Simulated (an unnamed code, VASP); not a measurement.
## Cross-check of TaC between VASP and the unnamed code

One calculation is typed for both programs; each brings its own data sets. How far apart do they land? The cell is taken from a series of runs on this material, whose earlier steps may have relaxed, scaled, displaced or heated it; both programs get it as it stands.

Main program and level: unnamed code; plane waves, with VASP 6.6.1 beside it; PBEsol.

## Step 1: Starting point

It takes space group I4/mmm (No. 139, tetragonal). Conventional cell: a = 3.147 Å, b = 3.147 Å, c = 4.351 Å, α = 90.00°, β = 90.00°, γ = 90.00°. Nearest to C lie 6 Ta at 2.18 to 2.23 Å. Nearest to Ta lie 6 C at 2.18 to 2.23 Å. Farther neighbours are not listed.

## Step 2: VASP: zone-centre phonons, PBEsol, pair 1

Second derivatives magnify differences that forces hide, and they need a tight electronic threshold.

Lines of VASP's logs that name or quote its potential files are left out.

Input file INCAR:

```
SYSTEM = TaC
PREC = Accurate
ENCUT = 600
EDIFF = 1E-08
NELM = 120
ISMEAR = 1
SIGMA = 0.2
LREAL = .FALSE.
ALGO = Normal
GGA = PS
NBANDS = 13
LASPH = .TRUE.
LORBIT = 11
LWAVE = .FALSE.
LCHARG = .FALSE.
ISIF = 2
IBRION = 8
GGA_COMPAT = .FALSE.
KPAR = 2
```

Input file POSCAR:

```
TaC
1.0
    0.0000000000      2.2251057973      2.1753661860
    2.2251057973      0.0000000000      2.1753661860
    2.2251057973      2.2251057973      0.0000000000
C Ta
1 1
Direct
    0.5000000000      0.5000000000      0.5000000000
    0.0000000000      0.0000000000      0.0000000000
```

Input file KPOINTS:

```
Automatic mesh
0
Gamma
16 16 16
0 0 0
```

PAW data sets: C and Ta_pv (PBE family, release 64).

On the command line:

```sh
$ mpirun -np 2 vasp_std
```

Numbers of over 12 decimals in the logs are rounded to 6 here.

Log:

```text
[banner, memory and clock lines left out]
running    2 mpi-ranks, on    1 nodes
 distrk:  each k-point on    1 cores,    2 groups
 distr:  one band on    1 cores,    1 groups

 POSCAR found type information on POSCAR C Ta
 POSCAR found :  2 types and       2 ions
|                                                                             |
|               ----> ADVICE to this user running VASP <----                  |
|                                                                             |
|     You enforced a specific xc type in the INCAR file but a different       |
|     [... a line on the potential file left out ...]
|     I HOPE YOU KNOW WHAT YOU ARE DOING!                                     |
|                                                                             |

 LDA part: xc-table for (Slater+PW92), standard interpolation
 POSCAR, INCAR and KPOINTS ok, starting setup
 FFT: planning ... GRIDC
 FFT: planning ... GRID_SOFT
 FFT: planning ... GRID
 WAVECAR not read
 entering main loop
       N       E                     dE             d eps       ncg     rms          rms(c)
DAV:   1     0.886096371841E+02    0.88610E+02   -0.86743E+03  9074   0.126E+03
DAV:   2    -0.236612236884E+02   -0.11227E+03   -0.10718E+03 10982   0.321E+02
DAV:   3    -0.267301182489E+02   -0.30689E+01   -0.30394E+01 11123   0.471E+01
DAV:   4    -0.267517333813E+02   -0.21615E-01   -0.21600E-01  9989   0.425E+00
DAV:   5    -0.267518680861E+02   -0.13470E-03   -0.13470E-03 11195   0.313E-01    0.260E+01
DAV:   6    -0.235715745585E+02    0.31803E+01   -0.82375E+00 10548   0.261E+01    0.991E+00
DAV:   7    -0.235345421454E+02    0.37032E-01   -0.40139E-01 10579   0.497E+00    0.626E+00
DAV:   8    -0.235061225382E+02    0.28420E-01   -0.98069E-02 10799   0.234E+00    0.110E+00
DAV:   9    -0.235012691835E+02    0.48534E-02   -0.13514E-02 10519   0.741E-01    0.124E-01
DAV:  10    -0.235012269056E+02    0.42278E-04   -0.72469E-04 11283   0.328E-01    0.437E-02
DAV:  11    -0.235011964916E+02    0.30414E-04   -0.63970E-05 10839   0.819E-02    0.863E-03
DAV:  12    -0.235011965065E+02   -0.14914E-07   -0.60083E-06 10854   0.226E-02    0.335E-03
DAV:  13    -0.235011961442E+02    0.36231E-06   -0.21197E-07 11032   0.402E-03    0.255E-03
DAV:  14    -0.235011961371E+02    0.70995E-08   -0.48001E-08 10434   0.180E-03
   1 F= -.23501196E+02 E0= -.23501815E+02  d E =0.185566E-02
 Linear response reoptimize wavefunctions to high precision
DAV:   1    -0.235011961396E+02   -0.24206E-08   -0.86881E-10  6915   0.293E-04
DAV:   2    -0.235011961396E+02   -0.25921E-10   -0.10577E-10  4807   0.105E-04
 Linear response DOF=           4
 Linear response progress:
  Degree of freedom:   1/  4
       N       E                     dE             d eps       ncg     rms          rms(c)
RMM:   1    -0.123705299761E+00   -0.12371E+00    0.35177E-02 35743   0.212E+00
RMM:   2    -0.119633015584E+00    0.40723E-02   -0.32971E-03 27815   0.399E-01    0.150E-01
RMM:   3    -0.119955568592E+00   -0.32255E-03   -0.81992E-04 24535   0.179E-01    0.706E-02
RMM:   4    -0.120816651532E+00   -0.86108E-03   -0.44227E-04 25868   0.126E-01    0.165E-02
RMM:   5    -0.120847307428E+00   -0.30656E-04   -0.17603E-05 28883   0.323E-02    0.323E-03
RMM:   6    -0.120856829718E+00   -0.95223E-05   -0.13179E-06 28821   0.735E-03    0.116E-03
RMM:   7    -0.120848620295E+00    0.82094E-05   -0.15688E-07 29619   0.228E-03    0.218E-04
RMM:   8    -0.120850863088E+00   -0.22428E-05   -0.21898E-08 29760   0.732E-04    0.112E-04
RMM:   9    -0.120849555410E+00    0.13077E-05   -0.15284E-09 29094   0.294E-04    0.153E-05
RMM:  10    -0.120849496712E+00    0.58697E-07   -0.12167E-08 33121   0.886E-05    0.892E-06
RMM:  11    -0.120849588654E+00   -0.91941E-07   -0.25663E-09 30252   0.303E-05    0.174E-06
RMM:  12    -0.120849608374E+00   -0.19721E-07   -0.69952E-10 31023   0.103E-05    0.103E-06
RMM:  13    -0.120849607028E+00    0.13462E-08   -0.11051E-09 22746   0.360E-06    0.643E-07
 first order change of Fermi-energy   0.11183E-03
 force on displaced ion       1 direction 1 : -12.594   0.000   0.000
 Linear response progress:
  Degree of freedom:   2/  4
       N       E                     dE             d eps       ncg     rms          rms(c)
RMM:   1    -0.125988859382E+00   -0.12599E+00    0.29726E-02 19796   0.222E+00
RMM:   2    -0.121087602062E+00    0.49013E-02   -0.36484E-03 15629   0.420E-01    0.157E-01
RMM:   3    -0.121407148208E+00   -0.31955E-03   -0.92354E-04 13771   0.191E-01    0.743E-02
RMM:   4    -0.122303981583E+00   -0.89683E-03   -0.47478E-04 14571   0.131E-01    0.178E-02
RMM:   5    -0.122351829061E+00   -0.47847E-04   -0.20562E-05 16029   0.351E-02    0.350E-03
RMM:   6    -0.122366332863E+00   -0.14504E-04   -0.17598E-06 16191   0.836E-03    0.141E-03
RMM:   7    -0.122357581756E+00    0.87511E-05   -0.18048E-07 16196   0.252E-03    0.238E-04
RMM:   8    -0.122360112299E+00   -0.25305E-05   -0.32302E-08 16642   0.810E-04    0.128E-04
RMM:   9    -0.122358874598E+00    0.12377E-05    0.61566E-09 16267   0.306E-04    0.145E-05
RMM:  10    -0.122358856143E+00    0.18456E-07    0.68054E-10 18355   0.925E-05    0.816E-06
RMM:  11    -0.122358905501E+00   -0.49359E-07    0.14725E-10 17320   0.274E-05    0.148E-06
RMM:  12    -0.122358920814E+00   -0.15313E-07    0.67568E-10 16396   0.996E-06    0.910E-07
RMM:  13    -0.122358920298E+00    0.51681E-09    0.82238E-10 11429   0.382E-06    0.544E-07
 first order change of Fermi-energy   0.98825E-05
 force on displaced ion       1 direction 3 :   0.000   0.000 -16.915
 Linear response progress:
  Degree of freedom:   3/  4
       N       E                     dE             d eps       ncg     rms          rms(c)
RMM:   1    -0.141929584022E+00   -0.14193E+00    0.10779E+01 16671   0.264E+01
RMM:   2    -0.170897694319E+00   -0.28968E-01   -0.27459E-02 24810   0.160E+00    0.115E-01
RMM:   3    -0.169964962256E+00    0.93273E-03   -0.19293E-03 29871   0.336E-01    0.571E-02
RMM:   4    -0.169206968561E+00    0.75799E-03   -0.24833E-04 31829   0.122E-01    0.200E-02
RMM:   5    -0.168955276256E+00    0.25169E-03   -0.21937E-05 32339   0.281E-02    0.446E-03
RMM:   6    -0.168944938554E+00    0.10338E-04   -0.42198E-06 30982   0.975E-03    0.945E-04
RMM:   7    -0.168942502500E+00    0.24361E-05   -0.36019E-06 33215   0.319E-03    0.345E-04
RMM:   8    -0.168943144695E+00   -0.64219E-06   -0.93016E-07 32324   0.131E-03    0.104E-04
RMM:   9    -0.168944302046E+00   -0.11574E-05   -0.54490E-07 31174   0.618E-04    0.322E-05
RMM:  10    -0.168944610712E+00   -0.30867E-06   -0.26990E-07 32907   0.308E-04    0.128E-05
RMM:  11    -0.168944721269E+00   -0.11056E-06   -0.12407E-07 34987   0.159E-04    0.187E-06
RMM:  12    -0.168944760373E+00   -0.39104E-07   -0.60477E-08 33486   0.891E-05    0.153E-06
RMM:  13    -0.168944737861E+00    0.22512E-07   -0.29267E-08 29766   0.527E-05    0.365E-06
RMM:  14    -0.168944733640E+00    0.42206E-08   -0.15475E-08 24716   0.316E-05    0.451E-06
 first order change of Fermi-energy   0.16095E-04
 force on displaced ion       2 direction 1 : -12.591   0.000   0.000
 Linear response progress:
  Degree of freedom:   4/  4
       N       E                     dE             d eps       ncg     rms          rms(c)
RMM:   1    -0.138338456719E+00   -0.13834E+00    0.11101E+01  9422   0.267E+01
RMM:   2    -0.168118155505E+00   -0.29780E-01   -0.26853E-02 13909   0.159E+00    0.132E-01
RMM:   3    -0.167067893728E+00    0.10503E-02   -0.20476E-03 16534   0.357E-01    0.648E-02
RMM:   4    -0.166248216388E+00    0.81968E-03   -0.29977E-04 17512   0.138E-01    0.211E-02
RMM:   5    -0.166013275510E+00    0.23494E-03   -0.26839E-05 17920   0.307E-02    0.537E-03
RMM:   6    -0.165987595419E+00    0.25680E-04   -0.70188E-06 17229   0.104E-02    0.105E-03
RMM:   7    -0.165982687281E+00    0.49081E-05   -0.16533E-06 18380   0.344E-03    0.339E-04
RMM:   8    -0.165983824851E+00   -0.11376E-05    0.12127E-09 18164   0.144E-03    0.109E-04
RMM:   9    -0.165985070058E+00   -0.12452E-05    0.23310E-07 17215   0.706E-04    0.329E-05
RMM:  10    -0.165985373183E+00   -0.30313E-06    0.10666E-07 18281   0.366E-04    0.157E-05
RMM:  11    -0.165985548645E+00   -0.17546E-06    0.96478E-08 19093   0.194E-04    0.272E-06
RMM:  12    -0.165985530400E+00    0.18244E-07    0.64248E-08 18269   0.108E-04    0.268E-06
RMM:  13    -0.165985496017E+00    0.34383E-07    0.31321E-08 17125   0.663E-05    0.626E-06
RMM:  14    -0.165985519088E+00   -0.23070E-07    0.30772E-08 15194   0.413E-05    0.530E-06
RMM:  15    -0.165985571522E+00   -0.52434E-07    0.73897E-09 16648   0.298E-05    0.253E-06
RMM:  16    -0.165985584269E+00   -0.12747E-07    0.11295E-08 16096   0.169E-05    0.201E-06
RMM:  17    -0.165985599076E+00   -0.14806E-07    0.29647E-09 14338   0.114E-05    0.134E-06
RMM:  18    -0.165985616546E+00   -0.17471E-07    0.42811E-09 14988   0.862E-06    0.391E-07
RMM:  19    -0.165985620602E+00   -0.40553E-08    0.13934E-09  7527   0.503E-06    0.255E-07
 first order change of Fermi-energy   0.15865E-03
 force on displaced ion       2 direction 3 :   0.000   0.000 -16.914
 Linear response finished
```

From OUTCAR (step 2):

```text
ion  position               nearest neighbor table
   1  0.500  0.500  0.500-   2 2.18   2 2.18   2 2.23   2 2.23   2 2.23   2 2.23
   2  0.000  0.000  0.000-   1 2.18   1 2.18   1 2.23   1 2.23   1 2.23   1 2.23

  LATTYP: Found a body centered tetragonal cell.
 ALAT       =     3.1467747963
 C/A-ratio  =     1.3826004890

 Subroutine GETGRP returns: Found 16 space group operations
 (whereof 16 operations were pure point group operations)

The static configuration has the point symmetry D_4h.

 Found    349 irreducible k-points:

   k-points           NKPTS =    349   k-points in BZ     NKDIM =    349   number of bands    NBANDS=     13

   dimension x,y,z NGX =    28 NGY =   28 NGZ =   28
   dimension x,y,z NGXF=    56 NGYF=   56 NGZF=   56

   ENCUT  =  600.0 eV  44.10 Ry    6.64 a.u.   6.22  6.22  6.28*2*pi/ulx,y,z

   NELECT =      15.0000    total number of electrons

 k-points in reciprocal lattice and weights: Automatic mesh
   0.00000000  0.00000000  0.00000000       0.000
   0.06250000 -0.00000000  0.00000000       0.002
   0.12500000 -0.00000000  0.00000000       0.002
   0.18750000 -0.00000000  0.00000000       0.002
   0.25000000 -0.00000000  0.00000000       0.002
   0.31250000 -0.00000000  0.00000000       0.002
   0.37500000 -0.00000000  0.00000000       0.002
   0.43750000 -0.00000000  0.00000000       0.002
   0.50000000 -0.00000000  0.00000000       0.001
[...]
-0.31250000  0.18750000  0.50000000       0.001
  -0.25000000  0.25000000  0.50000000       0.000

 average (electrostatic) potential at core
       1 -46.6515       2 -34.6555

  Total        0.1092295      0.1092295      2.4935643      0.0000000     -0.0000000     -0.0000000
  in kB        8.1243180      8.1243180    185.4673469      0.0000000     -0.0000000     -0.0000000
  external PRESSURE =      67.2386610 kB  Pullay stress =       0.0000000 kB

  energy-cutoff  :      600.00
  volume of cell :       21.54
      direct lattice vectors                 reciprocal lattice vectors
     0.000000000  2.225105797  2.175366186    -0.224708416  0.224708416  0.229846360
     2.225105797  0.000000000  2.175366186     0.224708416 -0.224708416  0.229846360
     2.225105797  2.225105797  0.000000000     0.224708416  0.224708416 -0.229846360

 POSITION                                       TOTAL-FORCE (eV/Angst)
 -----------------------------------------------------------------------------------
      2.22511      2.22511      2.17537        -0.000000      0.000000     -0.000000
      0.00000      0.00000      0.00000         0.000000     -0.000000      0.000000
 -----------------------------------------------------------------------------------
    total drift:                                0.000000      0.000000      0.000000

 Eigenvectors and eigenvalues of the dynamical matrix
 ----------------------------------------------------

   1 f  =   19.157985 THz   120.373171 2PiTHz  639.041599 cm-1    79.231025 meV
             X         Y         Z           dx          dy          dz
      2.225106  2.225106  2.175366     0.000000    0.000000    0.968378
      0.000000  0.000000  0.000000     0.000000    0.000000   -0.249489

   2 f  =   16.530985 THz   103.867240 2PiTHz  551.414293 cm-1    68.366628 meV
             X         Y         Z           dx          dy          dz
      2.225106  2.225106  2.175366     0.968385    0.000000    0.000000
      0.000000  0.000000  0.000000    -0.249461    0.000000    0.000000

   3 f  =   16.530985 THz   103.867240 2PiTHz  551.414293 cm-1    68.366628 meV
             X         Y         Z           dx          dy          dz
      2.225106  2.225106  2.175366     0.000000    0.968385    0.000000
      0.000000  0.000000  0.000000     0.000000   -0.249461    0.000000

   4 f/i=    0.000060 THz     0.000378 2PiTHz    0.002007 cm-1     0.000249 meV
             X         Y         Z           dx          dy          dz
      2.225106  2.225106  2.175366     0.000000    0.000000   -0.249489
      0.000000  0.000000  0.000000     0.000000    0.000000   -0.968378

   5 f/i=    0.000539 THz     0.003384 2PiTHz    0.017967 cm-1     0.002228 meV
             X         Y         Z           dx          dy          dz
      2.225106  2.225106  2.175366     0.000000   -0.249461    0.000000
      0.000000  0.000000  0.000000     0.000000   -0.968385    0.000000

   6 f/i=    0.000539 THz     0.003384 2PiTHz    0.017967 cm-1     0.002228 meV
             X         Y         Z           dx          dy          dz
      2.225106  2.225106  2.175366    -0.249461    0.000000    0.000000
      0.000000  0.000000  0.000000    -0.968385    0.000000    0.000000

 ELASTIC MODULI CONTR FROM IONIC RELAXATION (kBar)
 Direction    XX          YY          ZZ          XY          YZ          ZX
 --------------------------------------------------------------------------------
 XX           0.0000      0.0000      0.0000      0.0000      0.0000      0.0000
 YY           0.0000      0.0000      0.0000      0.0000      0.0000      0.0000
 ZZ           0.0000      0.0000      0.0000      0.0000      0.0000      0.0000
 XY           0.0000      0.0000      0.0000      0.0000      0.0000      0.0000
 YZ           0.0000      0.0000      0.0000      0.0000      0.0000      0.0000
 ZX           0.0000      0.0000      0.0000      0.0000      0.0000      0.0000
 --------------------------------------------------------------------------------
```

This run has no spin polarisation. Its electron count is odd, so without a moment it is a metal by construction. The PAW data sets were made with PBE, which is usual practice but a small mismatch for other functionals.

(Continued in part 2 of 2.)

[Lines on the potential files, build, host, timing and source positions are cut from VASP's logs without a mark.]

[Logs are printed without paths, hosts, clocks, repeated set-up lines and the standing remarks that a program may print on its own settings, such as how far it seeks lower states.]

[Hosts, paths, dates, database ids (printed as entryN), source tags and the programs' standing remarks are cut or masked in the printed files.]

[VASP runs that did not converge can be left out without a line of their own.]
